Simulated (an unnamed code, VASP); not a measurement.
# Cross-check of La3TlC between VASP and the unnamed code, part 2 of 3

Aim: how closely do two programs agree when they are given the same cell, functional and k mesh? The cell is taken from a series of runs on this material, whose earlier steps may have relaxed, scaled, displaced or heated it; both programs get it as it stands.

VASP 6.6.1 and the unnamed code.

So far: Set-up; VASP: relaxation of cell and atoms, PBEsol, pair 1.

## (3) the unnamed code: relaxation of cell and atoms, PBEsol, pair 1

Level of this step: the unnamed code beside VASP: Kohn-Sham DFT, plane waves, PBEsol (unnamed code).

The unnamed code runs on its PAW soft_1 files.

The same cell, functional, mesh and smearing now go to the unnamed code, which takes its cutoff from its data sets.

input.yaml reads:

```yaml
crystal:
  lattice:
    - [5.1631067513, 0.0, 0.0]
    - [0.0, 5.1631067513, 0.0]
    - [0.0, 0.0, 5.1631067513]
  atoms:
    - { symbol: La, position: [0.5003170892, -0.0005201208, 0.4996829108] }
    - { symbol: La, position: [0.0005201208, 0.4996829108, 0.4996829108] }
    - { symbol: La, position: [0.5003170892, 0.4996829108, -0.0005201208] }
    - { symbol: Tl, position: [0.000135508, -0.000135508, -0.000135508] }
    - { symbol: C, position: [0.4843448835, 0.5156551165, 0.5156551165] }
kpoints:
  mp_grid: { grid: [8, 8, 8] }
hamiltonian:
  xc: pbesol
  pseudopotentials: { kind: paw, paw: { folder: soft_1 }, xc_functional: pbe }
scf:
  occupations: { method: methfessel_paxton, width: 0.2 }
output:
  forces: true
  stress: true
  eigenvalues: true
relax:
  adjacent_minimum: "off"
  f_tol: 0.002
  max_steps: 120
  cell: { stress_tol: 0.03 }
```

On the command line:

```bash
> dft run input.yaml --threads 4 --pin off --max-ram 10240MiB --backend cpu --events-out ev --progress --plain --runs-dir out
```

Numbers of over 12 decimals in the logs are rounded to 6 here.

The log of the run:

```text
Engine: dft, aarch64-unknown-linux-gnu
Pseudopotentials: kind: paw
Pseudopotential: La, paw, valence charge 11, recommended cutoff 420 eV (normal), soft_1/La.paw
Pseudopotential: Tl, paw, valence charge 13, recommended cutoff 420 eV (normal), soft_1/Tl.paw
Pseudopotential: C, paw, valence charge 4, recommended cutoff 420 eV (normal), soft_1/C.paw
Functional definition: PBEsol
  exchange = pbesol_x
  correlation = pbesol_c
Crystal: 5 atoms, lattice volume = 137.636 Å³
Basis set: ecut = 420 eV, 2721 PW (Γ), exchange–correlation on 72×72×72 points (8 copies of the dense FFT grid, shifted against one another)
Bands: 30, of which v1, the nominal top of the filled ones, is band 25 counted from 1 (24 counted from 0)
Symmetry: 6 space group operations
Space group: R3m (ITA 160), of the structure as read, at distance tolerance 5.2e-5 Å
k-points: 65 of 512 (time reversal used)
Non-local potential: La, projectors of the file, l = 0: 3, l = 1: 2, l = 2: 2, l = 3: 3
Non-local potential: Tl, projectors of the file, l = 0: 2, l = 1: 2, l = 2: 2, l = 3: 1
Non-local potential: C, projectors of the file, l = 0: 2, l = 1: 2, l = 2: 1
PAW form: soft (Blöchl's): semilocal exchange-correlation on the pseudo side does not see the compensation charge
PAW frozen core: La, regenerated for the run's functional, and the local potential with it (the file was generated under x = pbe(κ = 0.804, μ = 0.219515), c = pbe(β = 0.066725))
PAW frozen core: Tl, regenerated for the run's functional, and the local potential with it (the file was generated under x = pbe(κ = 0.804, μ = 0.219515), c = pbe(β = 0.066725))
PAW frozen core: C, regenerated for the run's functional, and the local potential with it (the file was generated under x = pbe(κ = 0.804, μ = 0.219515), c = pbe(β = 0.066725))
PAW one-centre angular grid: La, 590 points (default); XC on 64 Gauss nodes
PAW one-centre angular grid: Tl, 590 points (default); XC on 64 Gauss nodes
PAW one-centre angular grid: C, 110 points (default); XC on 64 Gauss nodes
Initial density: superposition of atomic densities (chi_scale 0.1, normalization cell, long waves kept (reshape's long-wave potential 0.00 eV rms))
Initial wavefunctions: pseudopotential atomic-orbital guess
Functional: x = pbesol(κ = 0.804, μ = 0.123457), c = pbesol(β = 0.046)
SCF iter   1: F=—  HF=-30032.679541 eV  |F-HF|=—  |Δ(HF+E_count)|=         —  Δρ=5.18e-2  dr2=1.15e1  ethr=3.10e-3  ⟨swp⟩=4.8  Hψ=8394  notcnv=0
preconditioner: auto → Kerker (q_TF=auto, 2.305 Å⁻¹)  [metal: Δε(μ)=0.044 eV  Ē_g=10.714 eV  σ=0.200 eV  W_gap=0.18  n_scr=26 (ndim 8)  ℏωp=21.0 eV  f_vac=0.000  D(μ)=4.38/eV (n_scr^D=26)]
SCF iter   2: F=—  HF=-30030.629074 eV  |F-HF|=—  |Δ(HF+E_count)|=    2.05e0  S|Δr|=    0.00e0  Δρ=2.09e-2  dr2=1.64e0  ethr=3.10e-3  ⟨swp⟩=3.2  Hψ=3925  notcnv=0  defer=6
SCF iter   3: F=—  HF=-30030.291274 eV  |F-HF|=—  |Δ(HF+E_count)|=   3.38e-1  S|Δr|=    0.00e0  Δρ=9.45e-3  dr2=2.85e-1  ethr=3.10e-3  ⟨swp⟩=2.5  Hψ=3215  notcnv=0  defer=9
SCF iter   4: F=—  HF=-30030.229531 eV  |F-HF|=—  |Δ(HF+E_count)|=   6.17e-2  S|Δr|=    0.00e0  Δρ=2.21e-3  dr2=6.46e-3  ethr=5.70e-4  ⟨swp⟩=2.5  Hψ=2667  notcnv=0  defer=9
SCF iter   5: F=—  HF=-30030.229829 eV  |F-HF|=—  |Δ(HF+E_count)|=   2.98e-4  S|Δr|=    0.00e0  Δρ=7.55e-4  dr2=1.27e-3  ethr=1.29e-5  ⟨swp⟩=2.1  Hψ=3329  notcnv=0  defer=9
SCF iter   6: F=—  HF=-30030.229757 eV  |F-HF|=—  |Δ(HF+E_count)|=   7.11e-5  S|Δr|=    0.00e0  Δρ=2.27e-4  dr2=1.50e-4  ethr=2.53e-6  ⟨swp⟩=2.0  Hψ=2820  notcnv=0  defer=9
SCF iter   7: F=—  HF=-30030.229738 eV  |F-HF|=—  |Δ(HF+E_count)|=   1.91e-5  S|Δr|=    0.00e0  Δρ=7.05e-5  dr2=1.17e-5  ethr=3.01e-7  ⟨swp⟩=2.0  Hψ=2645  notcnv=0  defer=9
SCF iter   8: F=—  HF=-30030.229738 eV  |F-HF|=—  |Δ(HF+E_count)|=   4.85e-7  S|Δr|=    0.00e0  Δρ=1.00e-5  dr2=2.08e-7  ethr=2.34e-8  ⟨swp⟩=2.1  Hψ=2941  notcnv=0  defer=9
SCF iter   9: F=-30030.229738 eV  HF=-30030.229738 eV  |F-HF|=3.10e-8  |Δ(HF+E_count)|=   7.48e-9  S|Δr|=    0.00e0  Δρ=3.57e-6  dr2=4.37e-8  ethr=2.00e-10  ⟨swp⟩=11.0  Hψ=11459  notcnv=0
SCF 1 converged in 9 iterations: F = -30030.229738 eV  dr2 = 4.37e-8
  greatest PAW one-centre occupation: 0.971 electrons in one spin orbital (limit 2), on the La atom at site 1 (counted from 0), in its partial waves of l = 0
relax step   1: F+E_penalty+E_count = -30030.22973778 eV  Δ(F+E_penalty+E_count) = +0.000e0 eV  max|allowed force component| = 1.141e-2 eV/Å  Δτ_max = 0.0000 Å  P = +0.030 GPa  Ω = 137.636 Å³  (9 SCF iters, dr2 threshold 1.00e-7 eV, accepted)
[...]
relax step   5: F+E_penalty+E_count = -30030.22999298 eV  Δ(F+E_penalty+E_count) = -8.606e-5 eV  max|allowed force component| = 2.731e-3 eV/Å  Δτ_max = 0.0070 Å  P = -0.005 GPa  Ω = 137.681 Å³  energy of the carried Pulay correction = -8.003e-6 eV  (6 SCF iters, dr2 threshold 6.52e-9 eV, accepted)
[...]
relax step   6: F+E_penalty+E_count = -30030.23000471 eV  Δ(F+E_penalty+E_count) = -1.174e-5 eV  max|allowed force component| = 2.755e-4 eV/Å  Δτ_max = 0.0023 Å  P = -0.010 GPa  Ω = 137.700 Å³  energy of the carried Pulay correction = -1.123e-5 eV  (6 SCF iters, dr2 threshold 2.66e-9 eV, accepted)
[...]
relax step   7: F+E_penalty+E_count = -30030.23001923 eV  Δ(F+E_penalty+E_count) = -1.452e-5 eV  max|allowed force component| = 2.775e-4 eV/Å  Δτ_max = 0.0000 Å  P = -0.010 GPa  Ω = 137.700 Å³  stress off target by 1.41e-2 GPa  SCF on the basis re-selected at this cell (its energy is not comparable with the rows above)  (5 SCF iters)
basis re-selected at this cell: Δ(F+E_penalty+E_count) = -1.452e-5 eV, ΔP = +0.000 GPa vs the last step (what re-selecting the basis moved, of the pressure what is left beyond the Pulay correction that the steps carried, after the strain that the cell walked since its last selection, with what the two solves' SCF thresholds leave and, on support functions, any second-order correction that the steps lacked; it is no m [...]
SCF converged after 5 iterations
Stability not checked: this state was not tested for a lower state beside it, because cold or Methfessel-Paxton smearing, or corrected tetrahedra, fill the levels in a way that the test cannot read (fill_not_monotonic; see scf.lower_state_search)
Free energy (F): -30030.230019 eV
Harris-Foulkes:  -30030.230019 eV  (|F-HF|=0.00e0)
Internal energy: -30030.227590 eV  (E = F + TS)
E sigma→0 (E₀):  -30030.229412 eV
Entropy (-TS):   -0.002429 eV (-0.486 meV/atom)
Fermi energy:    11.222760 eV
--- Per-component energies (eV) ---
  E_band       = -72.274939
  E_kinetic    = 911.298396
  E_local      = -1829.566555  (includes V_loc(G=0)·N_el)
  E_nonlocal   = 607.011726
  E_hartree    = 663.973741
  E_xc         = -656.187858
  E_vxc        = -615.100073  (∫ρ·V_xc dr)
  E_paw        = -26122.345124  (= ΣΔE_a)
  E_vpaw       = -473.865902  (= ΣTr[D̂ρ^β])
  E_aug_tail   = -0.000031  (compensation charges beyond the density's cutoff)
  E_ewald      = -3604.978427
  E_core_change = 0.566542  (= ΣΔE_core)
  E_smearing   = -0.002429  (= −TS)
  E_closure    = 0.000000  (closes the sum)
  Σ components = -30030.230019   (vs F -30030.230019, Δ=0.00e0)
--- Forces (eV/Å), atoms counted from 1 ---
  atom   1  La    -0.00013567     0.00009334     0.00013567
  atom   2  La    -0.00009334     0.00013567     0.00013567
  atom   3  La    -0.00013567     0.00013567     0.00009334
  atom   4  Tl     0.00008747    -0.00008747    -0.00008747
  atom   5  C      0.00027763    -0.00027763    -0.00027763
  max |Σ_I F_I| component: 4.09e-7 eV/Å
--- Stress (GPa, compression-positive) ---
       -0.010082      -0.003995      -0.003995
       -0.003995      -0.010082       0.003995
       -0.003995       0.003995      -0.010082
  P = ⅓ Tr σ = -0.0101 GPa (-0.101 kbar)
--- Band table (eV; the first three rows and the last of 65) ---
  k-point 0: bands = [... 21 lower, 10.5992, 10.7098, 10.7098, 11.3250, 11.3250, 11.5068, 12.2770, 12.2864, ... 1 higher]
  k-point 1: bands = [... 21 lower, 10.5789, 10.6084, 10.8479, 11.0716, 11.3535, 11.4780, 12.0611, 12.2481, ... 1 higher]
  k-point 2: bands = [... 21 lower, 10.4810, 10.5644, 10.8311, 11.2334, 11.2598, 11.3688, 12.0871, 12.3791, ... 1 higher]
  k-point 64: bands = [... 21 lower, 8.0633, 11.6317, 11.6435, 11.6435, 12.6169, 12.6169, 12.6310, 12.8261, ... 1 higher]
--- Relaxed structure (6 steps of the walk, 5 accepted, 1 SCFs on fresh bases) ---
  F+E_penalty+E_count = -30030.23001923 eV   max|allowed force component| = 2.775e-4 eV/Å   (the final SCF, on the basis selected at the relaxed cell)
  cell:  # Å, volume = 137.6996 Å³
    - [5.163897, -0.00222547, -0.00222547]
    - [-0.00222547, 5.163897, 0.00222547]
    - [-0.00222547, 0.00222547, 5.163897]
  atoms:
    - { symbol: La, position: [0.500886, -0.000496017, 0.499114] }
    - { symbol: La, position: [0.000496017, 0.499114, 0.499114] }
    - { symbol: La, position: [0.500886, 0.499114, -0.000496017] }
    - { symbol: Tl, position: [0.000694011, -0.000694011, -0.000694011] }
    - { symbol: C, position: [0.482672, 0.517328, 0.517328] }
```

The job ended after 65 s (4 threads of Arm Neoverse V1, shared host; peak memory 0.59 GiB).

## (4) Side by side

Known differences besides the potentials themselves: the cutoff is 420 eV in the unnamed code and 600 eV in VASP; the unnamed code makes its cores anew for this functional, VASP keeps those of its PBE data sets; the unnamed code adds a Pulay correction to the stress that steers its cell, VASP none. Total energies have different zeros and are not compared.

Compared:

| quantity | unnamed code | VASP | difference |
| --- | --- | --- | --- |
| volume (Å³) | 137.70 | 137.61 | +0.06 % |
| edge a after relaxation, in the typed setting (Å) | 5.164 | 5.163 | +0.02 % |

## (5) VASP: relaxation of cell and atoms, PBEsol, pair 2

The relaxed volume is the usual yardstick between codes: in a stiff, nearly cubic crystal its relative difference is about their pressure difference at one cell divided by the bulk modulus.

INCAR reads:

```
SYSTEM = La3TlC
PREC = Accurate
ENCUT = 600
EDIFF = 1E-07
NELM = 200
ISMEAR = 1
SIGMA = 0.2
LREAL = .FALSE.
ALGO = Normal
GGA = PS
NBANDS = 31
LASPH = .TRUE.
LORBIT = 11
LWAVE = .FALSE.
LCHARG = .FALSE.
ISIF = 3
IBRION = 2
NSW = 80
EDIFFG = -0.005
GGA_COMPAT = .FALSE.
NELMIN = 4
LMAXMIX = 6
KPAR = 2
```

POSCAR reads:

```
La3TlC
1.0
    3.6498530000      2.1072440000      2.9839470000
   -3.6498530000      2.1072440000      2.9839470000
    0.0000000000     -4.2144870000      2.9839470000
La Tl C
3 1 1
Direct
    0.0004960656      0.5008863706      0.5008863708
    0.5008863706      0.5008863706      0.0004960658
    0.5008863706      0.0004960656      0.5008863708
    0.0006940471      0.0006940471      0.0006940473
    0.4826720000      0.4826720000      0.4826720002
```

KPOINTS reads:

```
Automatic mesh
0
Gamma
9 9 9
0 0 0
```

Potentials, in the order of the species: La, Tl_d and C (PBE family, release 64).

On the command line:

```bash
> mpirun -np 2 vasp_std
```

The log of the run:

```text
[banner, memory and clock lines left out]
running    2 mpi-ranks, on    1 nodes
[...]
[... a notice as in an earlier step ...]

 LDA part: xc-table for (Slater+PW92), standard interpolation
 POSCAR, INCAR and KPOINTS ok, starting setup
[...]
entering main loop
       N       E                     dE             d eps       ncg     rms          rms(c)
DAV:   1     0.645297043207E+03    0.64530E+03   -0.20081E+04  5270   0.255E+03
DAV:   2     0.158443217420E+03   -0.48685E+03   -0.47480E+03  7550   0.422E+02
DAV:   3    -0.748106784205E+01   -0.16592E+03   -0.16153E+03  8790   0.246E+02
DAV:   4    -0.324662475679E+02   -0.24985E+02   -0.23858E+02  9828   0.118E+02
[...]
DAV:  13    -0.297971199234E+02   -0.14991E-05   -0.20101E-05  9828   0.359E-02    0.326E-03
DAV:  14    -0.297971199340E+02   -0.10555E-07   -0.24014E-06  7732   0.103E-02    0.147E-03
DAV:  15    -0.297971199999E+02   -0.65974E-07   -0.43838E-07  5892   0.540E-03
   1 F= -.29797120E+02 E0= -.29797862E+02  d E =-.297971E+02
[...]
DAV:   8    -0.297971402058E+02   -0.24335E-06   -0.36678E-07  6259   0.497E-03    0.650E-04
DAV:   9    -0.297971402863E+02   -0.80504E-07   -0.94462E-08  4285   0.451E-03
   2 F= -.29797140E+02 E0= -.29797872E+02  d E =-.202863E-04
 trial-energy change:   -0.000020  1 .order   -0.000020   -0.000079    0.000040
 step:   0.6724(harm=  0.6654)  dis= 0.00005  next Energy=   -29.797147 (dE=-0.268E-04)
[...]
N       E                     dE             d eps       ncg     rms          rms(c)
DAV:   1    -0.297972303605E+02   -0.90155E-04   -0.22301E-03  7006   0.363E-01    0.488E-02
DAV:   2    -0.297971637059E+02    0.66655E-04   -0.23632E-04  9104   0.157E-01    0.193E-02
DAV:   3    -0.297971490263E+02    0.14680E-04   -0.73492E-05  7340   0.689E-02    0.873E-03
DAV:   4    -0.297971483256E+02    0.70071E-06   -0.66655E-06  9657   0.216E-02    0.540E-03
DAV:   5    -0.297971476315E+02    0.69401E-06   -0.83898E-07  7416   0.731E-03    0.270E-03
DAV:   6    -0.297971470594E+02    0.57216E-06   -0.11417E-07  4228   0.433E-03    0.449E-04
DAV:   7    -0.297971469788E+02    0.80545E-07   -0.96601E-08  4014   0.534E-03
   3 F= -.29797147E+02 E0= -.29797882E+02  d E =-.269789E-04
[...]
reached required accuracy - stopping structural energy minimisation
```

Hardware: 2 MPI ranks of AMD EPYC 9R45 (Zen 5), shared host.

From OUTCAR (step 5):

```text
  Total        0.0005802      0.0005802      0.0071686      0.0000000      0.0000000      0.0000000
  in kB        0.0067576      0.0067576      0.0834935      0.0000000      0.0000000      0.0000000
  external PRESSURE =       0.0323362 kB  Pullay stress =       0.0000000 kB

 POSITION                                       TOTAL-FORCE (eV/Angst)
 -----------------------------------------------------------------------------------
     -1.82564     -1.05403      2.98986        -0.001040     -0.000601     -0.000543
      0.00000      2.10807      2.98986        -0.000000      0.001201     -0.000543
      1.82564     -1.05403      2.98986         0.001040     -0.000601     -0.000543
      0.00000     -0.00000      0.00621        -0.000000      0.000000      0.000143
      0.00000      0.00000      4.31962        -0.000000      0.000000      0.001486
 -----------------------------------------------------------------------------------
    total drift:                               -0.000000      0.000003     -0.000344

  FREE ENERGIE OF THE ION-ELECTRON SYSTEM (eV)
  ---------------------------------------------------
  free  energy   TOTEN  =       -29.7971469788 eV

  energy  without entropy=      -29.7993520512  energy(sigma->0) =      -29.79788200

[... 1 part as in an earlier step ...]

[... 3 further parts left out ...]
[key lines of the parts left out:]
E-fermi :   7.7366
```

## (6) the unnamed code: relaxation of cell and atoms, PBEsol, pair 2

The same cell, functional, mesh and smearing now go to the unnamed code, which takes its cutoff from its data sets.

The cell is taken from a series of runs on this material, whose earlier steps may have relaxed, scaled, displaced or heated it; both programs get it as it stands.

input.yaml, the sections that differ from step 3:

```yaml
crystal:
  lattice:
    - [3.6498532303, 2.107243745, 2.9839473032]
    - [-3.6498532303, 2.107243745, 2.9839473032]
    - [0.0, -4.2144874901, 2.9839473032]
  atoms:
    - { symbol: La, position: [0.0004960168, 0.500886378, 0.500886378] }
    - { symbol: La, position: [0.500886378, 0.500886378, 0.0004960168] }
    - { symbol: La, position: [0.500886378, 0.0004960168, 0.500886378] }
    - { symbol: Tl, position: [0.000694011, 0.000694011, 0.000694011] }
    - { symbol: C, position: [0.4826719068, 0.4826719068, 0.4826719068] }
kpoints:
  mp_grid: { grid: [9, 9, 9] }
relax:
  adjacent_minimum: "off"
  f_tol: 0.001
  max_steps: 60
  cell: { stress_tol: 0.01 }
# hamiltonian, scf, output: as in step 3
```

On the command line:

```bash
> dft run input.yaml --threads 4 --pin off --max-ram 10240MiB --backend cpu --events-out ev --progress --plain --runs-dir out
```

The log of the run:

```text
[...]
Crystal: 5 atoms, lattice volume = 137.700 Å³
Basis set: ecut = 420 eV, 2721 PW (Γ), exchange–correlation on 72×72×72 points (8 copies of the dense FFT grid, shifted against one another)
Bands: 30, of which v1, the nominal top of the filled ones, is band 25 counted from 1 (24 counted from 0)
Symmetry: 6 space group operations
[...]
k-points: 85 of 729 (time reversal used)
[...]
cell:  # Å, volume = 137.6219 Å³
    - [3.648927, 2.106709, 2.983779]
    - [-3.648927, 2.106709, 2.983779]
    - [0, -4.213418, 2.983779]
  atoms:
    - { symbol: La, position: [0.000484572, 0.500903, 0.500903] }
    - { symbol: La, position: [0.500903, 0.500903, 0.000484572] }
    - { symbol: La, position: [0.500903, 0.000484572, 0.500903] }
    - { symbol: Tl, position: [0.00071577, 0.00071577, 0.00071577] }
    - { symbol: C, position: [0.482629, 0.482629, 0.482629] }
[key lines of the parts left out:]
SCF converged after 5 iterations
Free energy (F): -30030.233512 eV
Fermi energy:    11.229606 eV
P = ⅓ Tr σ = 0.0000 GPa (0.000 kbar)
```

The job ended after 72 s (4 threads of Arm Neoverse V1, shared host; peak memory 0.65 GiB).

## (7) Side by side

Compared:

| quantity | unnamed code | VASP | difference |
| --- | --- | --- | --- |
| volume (Å³) | 137.62 | 137.56 | +0.04 % |
| edge a after relaxation, in the typed setting (Å) | 5.163 | 5.162 | +0.01 % |

(Continued in part 3 of 3.)

[Lines on the potential files, build, host, timing and source positions are cut from VASP's logs without a mark.]

[Logs are printed without paths, hosts, clocks, repeated set-up lines and the standing remarks that a program may print on its own settings, such as how far it seeks lower states.]

[Hosts, paths, dates, database ids (printed as entryN), source tags and the programs' standing remarks are cut or masked in the printed files.]

[VASP runs that did not converge can be left out without a line of their own.]
